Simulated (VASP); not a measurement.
# Si (P6_3/mmc) in VASP: a series of runs

Si is run at these levels: r2SCAN; tasks: single point.

Program: VASP 6.6.1. These are calculated values, not measurements. Logs are shortened: lines on timing, memory, paths and dates and some standing lists are left out, and cuts for length are marked.

## 1. The cell of the first run

The structure is hexagonal, space group P6_3/mmc (No. 194). Conventional cell: a = 3.832 Å, b = 3.832 Å, c = 6.342 Å, α = 90.00°, β = 90.00°, γ = 120.00°. Si (site symmetry 3m) has 4 Si at 2.35 to 2.37 Å within 3.1 Å.

This isn't the form of Si at room conditions, which is diamond.

## 2. Single point, r2SCAN

POSCAR

```
Si
1.0
    3.8319083582      0.0000000000      0.0000000000
   -1.9159541791      3.3185299832      0.0000000000
    0.0000000000      0.0000000000      6.3418199288
Si
4
Direct
    0.3333333333      0.6666666667      0.0630908785
    0.6666666667      0.3333333333      0.5630908785
    0.3333333333      0.6666666667      0.4369091215
    0.6666666667      0.3333333333      0.9369091215
```

INCAR.step1

```
SYSTEM = Si
PREC = Accurate
ENCUT = 520
ISMEAR = 0
SIGMA = 0.05
LREAL = .FALSE.
LASPH = .TRUE.
NELM = 60
NBANDS = 16
GGA = PE
ALGO = Normal
EDIFF = 1E-4
LWAVE = .TRUE.
LCHARG = .FALSE.
```

INCAR.step2

```
SYSTEM = Si
PREC = Accurate
ENCUT = 520
EDIFF = 1E-6
ISMEAR = 0
SIGMA = 0.05
LREAL = .FALSE.
LASPH = .TRUE.
NELM = 60
ALGO = Normal
ISIF = 2
LWAVE = .FALSE.
LCHARG = .FALSE.
METAGGA = R2SCAN
LMIXTAU = .TRUE.
NBANDS = 16
ISTART = 1
```

KPOINTS

```
regular mesh
0
G
  12 12 4
  0 0 0
```

Potentials or basis: VASP PAW PBE potentials, release 64 (Si).

Command:

```bash
$ cat potpaw_PBE.64/Si/POTCAR > POTCAR
$ cp INCAR.step1 INCAR
$ mpirun -np 1 vasp_std > vasp.out
$ cp INCAR.step2 INCAR
$ mpirun -np 1 vasp_std > vasp.out
```

OUTCAR:

```text
SYSTEM = Si
   PREC = Accurate
   ENCUT = 520
   EDIFF = 1E-6
   ISMEAR = 0
   LREAL = .FALSE.
   LASPH = .TRUE.
   NELM = 60
   ISIF = 2
   METAGGA = R2SCAN
   ISTART = 1

 ion  position               nearest neighbor table
   1  0.333  0.667  0.063-   4 2.35   4 2.35   4 2.35   3 2.37
   2  0.667  0.333  0.563-   3 2.35   3 2.35   3 2.35   4 2.37
   3  0.333  0.667  0.437-   2 2.35   2 2.35   2 2.35   1 2.37
   4  0.667  0.333  0.937-   1 2.35   1 2.35   1 2.35   2 2.37

  LATTYP: Found a hexagonal cell.
 ALAT       =     3.8319083582
 C/A-ratio  =     1.6550030262

  Lattice vectors:

 A1 = (   3.8319083582,   0.0000000000,   0.0000000000)
 A2 = (  -1.9159541791,   3.3185299832,   0.0000000000)
 A3 = (   0.0000000000,   0.0000000000,   6.3418199288)

Analysis of symmetry for initial positions (statically):
=====================================================================
 Subroutine PRICEL returns:
 Original cell was already a primitive cell.

 Routine SETGRP: Setting up the symmetry group for a
 hexagonal supercell.

 Subroutine GETGRP returns: Found 24 space group operations
 (whereof 12 operations were pure point group operations)
 out of a pool of 24 trial point group operations.

The static configuration has the point symmetry D_3d.
 The point group associated with its full space group is D_6h.

Analysis of symmetry for dynamics (positions and initial velocities):
=====================================================================
 Subroutine PRICEL returns:
 Original cell was already a primitive cell.

 Routine SETGRP: Setting up the symmetry group for a
 hexagonal supercell.

 Subroutine GETGRP returns: Found 24 space group operations
 (whereof 12 operations were pure point group operations)
 out of a pool of 24 trial point group operations.

The dynamic configuration has the point symmetry D_3d.
 The point group associated with its full space group is D_6h.

 Subroutine INISYM returns: Found 24 space group operations
 (whereof 12 operations are pure point group operations),
 and found     1 'primitive' translations

----------------------------------------------------------------------------------------

                                     Primitive cell

  volume of cell :      80.6445

  direct lattice vectors                    reciprocal lattice vectors
     3.831908358  0.000000000  0.000000000     0.260966575  0.150669122  0.000000000
    -1.915954179  3.318529983  0.000000000     0.000000000  0.301338245  0.000000000
     0.000000000  0.000000000  6.341819929     0.000000000  0.000000000  0.157683443

  length of vectors
     3.831908358  3.831908358  6.341819929     0.301338245  0.301338245  0.157683443

  position of ions in fractional coordinates (direct lattice)
     0.333333333  0.666666667  0.063090878
     0.666666667  0.333333333  0.563090878
     0.333333333  0.666666667  0.436909122
     0.666666667  0.333333333  0.936909122

  ion indices of the primitive-cell ions
   primitive index   ion index
                 1           1
                 2           2
                 3           3
                 4           4

----------------------------------------------------------------------------------------

 KPOINTS: regular mesh

Automatic generation of k-mesh.
 Grid dimensions read from file:
 generate k-points for:   12   12    4

 Generating k-lattice:

  Cartesian coordinates                     Fractional coordinates (reciprocal lattice)
     0.021747215  0.012555760  0.000000000     0.083333333  0.000000000  0.000000000
     0.000000000  0.025111520  0.000000000     0.000000000  0.083333333  0.000000000
     0.000000000  0.000000000  0.039420861     0.000000000  0.000000000  0.250000000

  Length of vectors
     0.025111520  0.025111520  0.039420861

  Shift w.r.t. Gamma in fractional coordinates (k-lattice)
     0.000000000  0.000000000  0.000000000

 Subroutine IBZKPT returns following result:
 ===========================================

 Found     57 irreducible k-points:

 Following reciprocal coordinates:
            Coordinates               Weight
  0.000000  0.000000  0.000000      1.000000
  0.083333  0.000000  0.000000      6.000000
  0.166667 -0.000000  0.000000      6.000000
  0.250000  0.000000  0.000000      6.000000
  0.333333 -0.000000  0.000000      6.000000
  0.416667  0.000000  0.000000      6.000000
[... 16 lines left out ...]
  0.250000  0.000000  0.250000     12.000000
  0.333333 -0.000000  0.250000     12.000000
 [... further k-points ...]
   k-points           NKPTS =     57   k-points in BZ     NKDIM =     57   number of bands    NBANDS=     16
   number of dos      NEDOS =    301   number of ions     NIONS =      4
   total plane-waves  NPLWV =  37632
   dimension x,y,z NGX =    28 NGY =   28 NGZ =   48
   dimension x,y,z NGXF=    56 NGYF=   56 NGZF=   96
   ions per type =               4
   NGX,Y,Z   is equivalent  to a cutoff of  12.15, 12.15, 12.58 a.u.
   NGXF,Y,Z  is equivalent  to a cutoff of  24.30, 24.30, 25.17 a.u.
 SYSTEM =  Si
   PREC   = accura    normal or accurate (medium, high low for compatibility)
   ISTART =      1    job   : 0-new  1-cont  2-samecut
   ICHARG =      0    charge: 1-file 2-atom 10-const
   ISPIN  =      1    spin polarized calculation?
   LNONCOLLINEAR =      F non collinear calculations
   LSORBIT =      F    spin-orbit coupling
   LASPH  =      T    aspherical Exc in radial PAW
   ENCUT  =  520.0 eV  38.22 Ry    6.18 a.u.   7.12  7.12 11.79*2*pi/ulx,y,z
   NELM   =     60;   NELMIN=  2; NELMDL=  0     # of ELM steps
   EDIFF  = 0.1E-05   stopping-criterion for ELM
   LREAL  =      F    real-space projection
[... 7 lines left out ...]
   TEBEG  =    0.0;   TEEND  =   0.0 temperature during run
   PSTRESS=    0.0 pullay stress
   NELECT =      16.0000    total number of electrons
   NUPDOWN=      -1.0000    fix difference up-down
   EMIN   =  10.00;   EMAX   =-10.00  energy-range for DOS
   EFERMI =   0.00;   METHOD = LEGACY
   ISMEAR =     0;   SIGMA  =   0.05  broadening in eV -4-tet -1-fermi 0-gaus
   EFERMI_NEDOS =   21; number of points for ismear=-14 and -15
   IALGO  =     38    algorithm
   IMIX   =      4    mixing-type and parameters
     AMIX     =   0.40;   BMIX     =  1.00
     AMIX_MAG =   1.60;   BMIX_MAG =  1.00
  volume/ion in A,a.u.               =      20.16       136.05
  Fermi-wavevector in a.u.,A,eV,Ry     =   0.954824  1.804355 12.404275  0.911688
  Thomas-Fermi vector in A             =   2.083606
   LORBIT       =      0    0 simple, 1 ext, 2 COOP (PROOUT), +10 PAW based schemes
   METAGGA = R2SCAN    functional components
   LHFCALC =     F    Hartree Fock is set to
   AEXX    =    0.0000 exact exchange contribution
   IVDW    =     0    specifies the selected vdW correction
   LEPSILON=     F    determine dielectric tensor
   LRPA    =     F    only Hartree local field effects (RPA)
 non-spin polarized calculation
 Gauss-broadening in eV      SIGMA  =   0.05
  energy-cutoff  :      520.00
  volume of cell :       80.64
 maximum number of plane-waves:      2208
   NGX = 15   NGY = 15   NGZ = 23

 number of electron      16.0000000 magnetization

 Free energy of the ion-electron system (eV)
  ---------------------------------------------------
  ext. energy  EPLUGINS =         0.00000000
  ---------------------------------------------------
  free energy    TOTEN  =       -35.04958050 eV

  energy without entropy =      -35.04958050  energy(sigma->0) =      -35.04958050

 E-fermi :   6.1497     XC(G=0):  -9.8235

 val. band max:        5.9381417223   @ k =   0.0000   0.0000   0.0000
 cond. band min:       6.5612093158   @ k =   0.5000   0.0000   0.0000
 fundamental gap:      0.6230675935
 Fermi energy:         6.1497112027

 k-point     1 :       0.0000    0.0000    0.0000
  band No.  band energies     occupation
      1      -6.8235      2.00000
      2      -4.4329      2.00000
      3      -1.5852      2.00000
      4       4.3354      2.00000
      5       4.3354      2.00000
      6       5.5567      2.00000
[... 8 lines left out ...]
     15      10.3880      0.00000
     16      12.2155      0.00000

 k-point     2 :       0.0833    0.0000    0.0000
  band No.  band energies     occupation
      1      -6.7384      2.00000
      2      -4.3457      2.00000
      3      -1.5400      2.00000
      4       3.6478      2.00000
      5       4.1578      2.00000
      6       5.3130      2.00000
[... 8 lines left out ...]
     15      10.7908      0.00000
     16      11.7129      0.00000

 k-point     3 :       0.1667   -0.0000    0.0000
  band No.  band energies     occupation
      1      -6.4853      2.00000
      2      -4.0860      2.00000
      3      -1.4328      2.00000
      4       2.4233      2.00000
      5       3.7626      2.00000
      6       4.0472      2.00000
[... 8 lines left out ...]
     15      11.5917      0.00000
     16      11.9569      0.00000

 k-point     4 :       0.2500    0.0000    0.0000
  band No.  band energies     occupation
      1      -6.0722      2.00000
      2      -3.6603      2.00000
      3      -1.3944      2.00000
      4       1.3425      2.00000
      5       2.6762      2.00000
      6       3.3448      2.00000
[... 8 lines left out ...]
     15      12.3745      0.00000
     16      12.8178      0.00000

 k-point     5 :       0.3333   -0.0000    0.0000
  band No.  band energies     occupation
      1      -5.5204      2.00000
      2      -3.0866      2.00000
      3      -1.7276      2.00000
      4       0.8327      2.00000
      5       1.3781      2.00000
      6       3.0070      2.00000
[... 8 lines left out ...]
     15      13.4865      0.00000
     16      13.4930      0.00000

 k-point     6 :       0.4167    0.0000    0.0000
  band No.  band energies     occupation
      1      -4.8990      2.00000
      2      -2.4286      2.00000
      3      -2.4278      2.00000
      4       0.2711      2.00000
      5       0.9210      2.00000
      6       2.7927      2.00000
[... 8 lines left out ...]
     15      12.9311      0.00000
     16      14.4955      0.00000
[... 267 lines left out ...]
 k-point    21 :       0.0833    0.0000    0.2500
  band No.  band energies     occupation
      1      -6.5275      2.00000
      2      -4.9944      2.00000
      3      -0.5022      2.00000
      4       3.8036      2.00000
      5       3.8602      2.00000
      6       4.3243      2.00000
[... 8 lines left out ...]
     15      11.0582      0.00000
     16      12.5835      0.00000

 k-point    22 :       0.1667   -0.0000    0.2500
  band No.  band energies     occupation
      1      -6.2750      2.00000
      2      -4.7428      2.00000
      3      -0.4246      2.00000
      4       2.6468      2.00000
      5       3.1914      2.00000
      6       3.9325      2.00000
[... 8 lines left out ...]
     15      11.6186      0.00000
     16      12.4142      0.00000

 k-point    23 :       0.2500    0.0000    0.2500
  band No.  band energies     occupation
      1      -5.8633      2.00000
      2      -4.3348      2.00000
      3      -0.5107      2.00000
      4       1.6960      2.00000
      5       2.0097      2.00000
      6       3.5173      2.00000
[... 8 lines left out ...]
     15      12.2494      0.00000
     16      12.6985      0.00000

 k-point    24 :       0.3333   -0.0000    0.2500
  band No.  band energies     occupation
      1      -5.3145      2.00000
      2      -3.8020      2.00000
      3      -1.0874      2.00000
      4       0.7609      2.00000
      5       1.4744      2.00000
      6       3.1810      2.00000
[... 8 lines left out ...]
     15      13.3868      0.00000
     16      13.8009      0.00000

 [... further k-points ...]

------------------------ aborting loop because EDIFF is reached ----------------------------------------

  FORCE on cell =-STRESS in cart. coord.  units (eV):
  Direction    XX          YY          ZZ          XY          YZ          ZX
  --------------------------------------------------------------------------------------
  -------------------------------------------------------------------------------------
  Total       -0.1091469     -0.1091469     -0.1290541      0.0000000      0.0000000      0.0000000
  in kB       -2.1684391     -2.1684391     -2.5639392      0.0000000      0.0000000      0.0000000
  external PRESSURE =      -2.3002725 kB  Pullay stress =       0.0000000 kB

 VOLUME and BASIS-vectors are now :
 -----------------------------------------------------------------------------
  energy-cutoff  :      520.00
  volume of cell :       80.64
      direct lattice vectors                 reciprocal lattice vectors
     3.831908358  0.000000000  0.000000000     0.260966575  0.150669122  0.000000000
    -1.915954179  3.318529983  0.000000000     0.000000000  0.301338245  0.000000000
     0.000000000  0.000000000  6.341819929     0.000000000  0.000000000  0.157683443

 POSITION                                       TOTAL-FORCE (eV/Angst)
 -----------------------------------------------------------------------------------
     -0.00000      2.21235      0.40011         0.000000     -0.000000     -0.004683
      1.91595      1.10618      3.57102        -0.000000      0.000000     -0.004683
     -0.00000      2.21235      2.77080         0.000000     -0.000000      0.004683
      1.91595      1.10618      5.94171        -0.000000      0.000000      0.004683
 -----------------------------------------------------------------------------------
    total drift:                                0.000000     -0.000000      0.000000

  FREE ENERGIE OF THE ION-ELECTRON SYSTEM (eV)
  ---------------------------------------------------
  free  energy   TOTEN  =       -35.0495804998 eV

  energy  without entropy=      -35.0495804998  energy(sigma->0) =      -35.04958050
```

It took 4.9 min on 1 thread of Intel Xeon 8259CL, shared host; peak memory 0.21 GiB.

Results:

| Quantity | Value |
| --- | --- |
| Free energy | -35.0496 eV |
| Pressure | -0.2 GPa |
| Largest force | 0.005 eV/Å |
| Band gap on the k mesh | 0.62 eV (least direct gap 1.38 eV) |

Forces on the atoms (eV/Å):
```
Si   0.000  0.000 -0.005
Si   0.000  0.000 -0.005
Si   0.000  0.000  0.005
Si   0.000  0.000  0.005
```

Caveat: semilocal functionals underestimate gaps, and a narrow one can read as zero; the PAW data sets were made with another functional, which shifts forces and pressure a little.

## 3. Single point, r2SCAN

POSCAR is that of step 2.

INCAR.step1

```
PREC = Accurate ; ENCUT = 520
ISMEAR = 0 ; SIGMA = 0.05
LREAL = False ; LASPH = True
NELM = 80 ; NBANDS = 16
GGA = PE ; ALGO = Normal
EDIFF = 1E-4 ; LWAVE = True
LCHARG = False
```

INCAR.step2

```
PREC = Accurate ; ENCUT = 520
EDIFF = 1E-7 ; ISMEAR = 0
SIGMA = 0.05 ; LREAL = False
LASPH = True ; NELM = 80
ALGO = Normal ; ISIF = 2
LWAVE = False ; LCHARG = False
METAGGA = R2SCAN ; LMIXTAU = True
NBANDS = 16 ; ISTART = 1
```

KPOINTS

```
regular mesh
0
Gamma
  12 12 6
```

Potentials or basis: VASP PAW PBE potentials, release 64 (Si).

Command:

```bash
$ cat potpaw_PBE.64/Si/POTCAR > POTCAR
$ cp INCAR.step1 INCAR
$ mpirun -np 1 vasp_std > vasp.out
$ cp INCAR.step2 INCAR
$ mpirun -np 1 vasp_std > vasp.out
```

It took 5.4 min on 1 thread of Intel Xeon 8259CL, shared host; peak memory 0.23 GiB.

Results (log left out):

```yaml
Free_energy: -35.0486 eV
Pressure: -0.2 GPa
Largest_force: 0.004 eV/Å
Band_gap_on_the_k_mesh: 0.62 eV (least direct gap 1.38 eV)
```

Forces on the atoms (eV/Å):
```
Si   0.000  0.000 -0.004
Si   0.000  0.000 -0.004
Si   0.000  0.000  0.004
Si   0.000  0.000  0.004
```

Levels at points of the mesh, in eV from the valence-band top:
| k point | band 4 | band 5 | band 6 | band 7 | band 8 | band 9 | band 10 | band 11 | band 12 | band 13 |
| --- | --- | --- | --- | --- | --- | --- | --- | --- | --- | --- |
| (0.00, 0.00, 0.00) | -1.60 | -1.60 | -0.38 | 0.00 | 0.00 | 1.38 | 2.17 | 2.17 | 2.55 | 4.08 |
| (0.50, 0.00, 0.00) | -6.23 | -4.86 | -3.22 | -3.10 | -1.53 | 0.62 | 2.65 | 3.23 | 3.35 | 4.77 |
| (0.00, 0.00, 0.50) | -4.40 | -0.98 | -0.98 | -0.98 | -0.98 | 2.15 | 2.15 | 3.21 | 3.21 | 3.21 |
| (0.50, 0.00, 0.50) | -7.56 | -2.58 | -2.58 | -2.55 | -2.55 | 1.15 | 1.15 | 1.90 | 1.90 | 6.00 |

Caveat: semilocal functionals underestimate gaps, and a narrow one can read as zero; the PAW data sets were made with another functional, which shifts forces and pressure a little. A k mesh can miss the band edges.

[end of part 1 of 2]
